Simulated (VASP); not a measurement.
SrMg2, 6 atoms in the cell. Symmetry: P6_3/mmc, No. 194, hexagonal system. The conventional cell has a = 3.716 Å, b = 3.716 Å, c = 16.865 Å, α = 90.00°, β = 90.00°, γ = 120.00°. Around Sr (site symmetry -6m2) lie 6 Mg at 3.67 Å and 6 Sr at 3.72 Å. Mg (site symmetry 3m) is surrounded by 9 Mg at 3.28 to 3.72 Å and 3 Sr at 3.67 Å. The cell comes from a database or a generator and needn't be the stable form of this composition.

```yaml
Program: VASP 6.6.1
Task: relaxation of cell and atoms
Functional: PBE
Potentials_or_basis: VASP PAW PBE potentials, release 64 (Sr_sv, Mg)
Cutoff: 580 eV
k_mesh: 8 × 8 × 2
Occupations: fermi-dirac, width 0.05 eV
Spin: no spin polarisation
Further_INCAR_settings: ALGO = Normal; EDIFF = 1e-06; IBRION = 2; EDIFFG = -0.01; NSW = 60; ISIF = 3
```

Potentials or basis: VASP PAW PBE potentials, release 64 (Sr_sv, Mg).

Run with:

```console
$ cat potpaw_PBE.64/Sr_sv/POTCAR potpaw_PBE.64/Mg/POTCAR > POTCAR
$ mpirun -np 1 vasp_std > vasp.out
```

Hardware: 1 thread of Intel(R) Xeon(R) Platinum 8488C (Sapphire Rapids), on a shared host.

Task: Estimate the wall time of this run.

Result: Wall time 5.3 min on 1 thread of Intel(R) Xeon(R) Platinum 8488C (Sapphire Rapids), with other jobs on the host, peak memory 0.41 GiB. Counts: scf iterations 41, k points 20, ion steps 5.
